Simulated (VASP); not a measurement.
# BeTe, energy along a vibration (SMASS = -2): which settings are enough?

BeTe, atoms displaced along the mode, 2 atoms in the cell. PBEsol, energy along a line of displacements; PAW potentials Te, Be (PBE set). VASP 6.6.1.

Wanted: harmonic frequency within 1 %.

Mode: optical mode at Gamma along x.

POSCAR of the starting run:
```
BeTe
1.0
    0.0000000000      2.7700000000      2.7700000000
    2.7700000000      0.0000000000      2.7700000000
    2.7700000000      2.7700000000      0.0000000000
Te Be
1 1
Direct
    0.2509526224      0.2490473776      0.2490473776
   -0.0134878108      0.0134878108      0.0134878108

    0.0013193820   0.0000000000   0.0000000000
   -0.0186806180   0.0000000000   0.0000000000
```

The series start from k mesh: 5 × 5 × 5; Cutoff (eV): 330; Step along the mode (Å): 0.02; Electronic threshold (eV): 1e-7; Precision and projection: Accurate, reciprocal space. Each series keeps the choices made before it, and each single choice may use up half of a tolerance.

## k mesh

| k mesh | Harmonic frequency (THz) | Time (s) |
|---|---|---|
| 2 × 2 × 2 | 15.48 | 11 |
| 3 × 3 × 3 | 15.1 | 12 |
| 4 × 4 × 4 | 14.97 | 14 |
| 5 × 5 × 5 | 14.91 | 17 |
| 6 × 6 × 6 | 14.91 | 23 |
| 8 × 8 × 8 (reference) | 14.89 | 42 |

Chosen: 5 × 5 × 5, the loosest value from which every tighter one stays within half of the tolerance.

## Cutoff (eV)

| Cutoff (eV) | Harmonic frequency (THz) | Time (s) |
|---|---|---|
| 180 | 14.87 | 13 |
| 220 | 14.92 | 15 |
| 250 | 14.92 | 16 |
| 290 | 14.92 | 18 |
| 330 | 14.91 | 17 |
| 380 (reference) | 14.92 | 32 |

Chosen: 180.

## Step along the mode (Å)

| Step along the mode (Å) | Harmonic frequency (THz) | Time (s) |
|---|---|---|
| 0.08 | 14.86 | 16 |
| 0.04 | 14.87 | 14 |
| 0.02 | 14.87 | 13 |
| 0.01 (reference) | 14.86 | 12 |

Chosen: 0.08.

## Electronic threshold (eV)

| Electronic threshold (eV) | Harmonic frequency (THz) | Time (s) |
|---|---|---|
| 0.001 | 14.86 | 11 |
| 0.0001 | 14.86 | 12 |
| 1e-5 | 14.86 | 13 |
| 1e-6 | 14.86 | 14 |
| 1e-7 | 14.86 | 16 |
| 1e-8 (reference) | 14.86 | 18 |

Chosen: 0.001.

## Precision and projection

| Precision and projection | Harmonic frequency (THz) | Time (s) |
|---|---|---|
| Accurate, reciprocal space | 14.86 | 11 |
| Normal, reciprocal space | 14.86 | 8.8 |
| Normal, Auto | 14.86 | 12 |

Chosen: Normal, reciprocal space; it saves 2.4 s, which is within the noise of a shared host, so Accurate, reciprocal space would do as well.

## All choices together

| Input | Harmonic frequency (THz) | Time (s) |
|---|---|---|
| defaults on a coarse mesh (naive) | 14.55 | 2.3 |
| chosen settings | 14.86 | 8.8 |
| reference settings throughout | 14.91 | 95 |

The tolerance is met.

## The input

INCAR:
```
GGA      = PS             # functional
PREC     = Normal         # precision mode
ENCUT    = 180            # plane-wave cutoff, eV
EDIFF    = 0.001          # SCF threshold, eV
ALGO     = Normal         # electronic algorithm
LREAL    = False          # projectors in reciprocal space
LASPH    = True           # aspherical terms in the spheres
ISMEAR   = 0              # smearing method
SIGMA    = 0.03           # smearing width, eV
ISYM     = 0            
LWAVE    = False          # write WAVECAR
LCHARG   = False          # write CHGCAR
IBRION   = 0              # ionic algorithm
SMASS    = -2           
POTIM    = 1              # step
NSW      = 9              # ionic steps
NELMIN   = 4            
KPAR     = 2             
```

KPOINTS:
```
Automatic mesh
0
Gamma
  5 5 5
  0 0 0
```

POSCAR:
```
BeTe
1.0
    0.0000000000      2.7700000000      2.7700000000
    2.7700000000      0.0000000000      2.7700000000
    2.7700000000      2.7700000000      0.0000000000
Te Be
1 1
Direct
    0.2538104897      0.2461895103      0.2461895103
   -0.0539512432      0.0539512432      0.0539512432

    0.0052775282   0.0000000000   0.0000000000
   -0.0747224718   0.0000000000   0.0000000000
```

Commands:
```
cat potpaw_PBE.64/Te/POTCAR potpaw_PBE.64/Be/POTCAR > POTCAR
mpirun -np 2 vasp_std > vasp.out
```

The chosen input took VASP 6.6.1 8.8 s on 2 cores (Intel Xeon Platinum 8259CL @ 2.50GHz (Skylake/Cascade Lake)), a shared host.

## An input that fails: SMASS left out, so the atoms move under their forces

It runs to its end, but against the starting run it is off by 8.5 % in the harmonic frequency.

Changed tags against the starting input:
```
- SMASS = -2
```
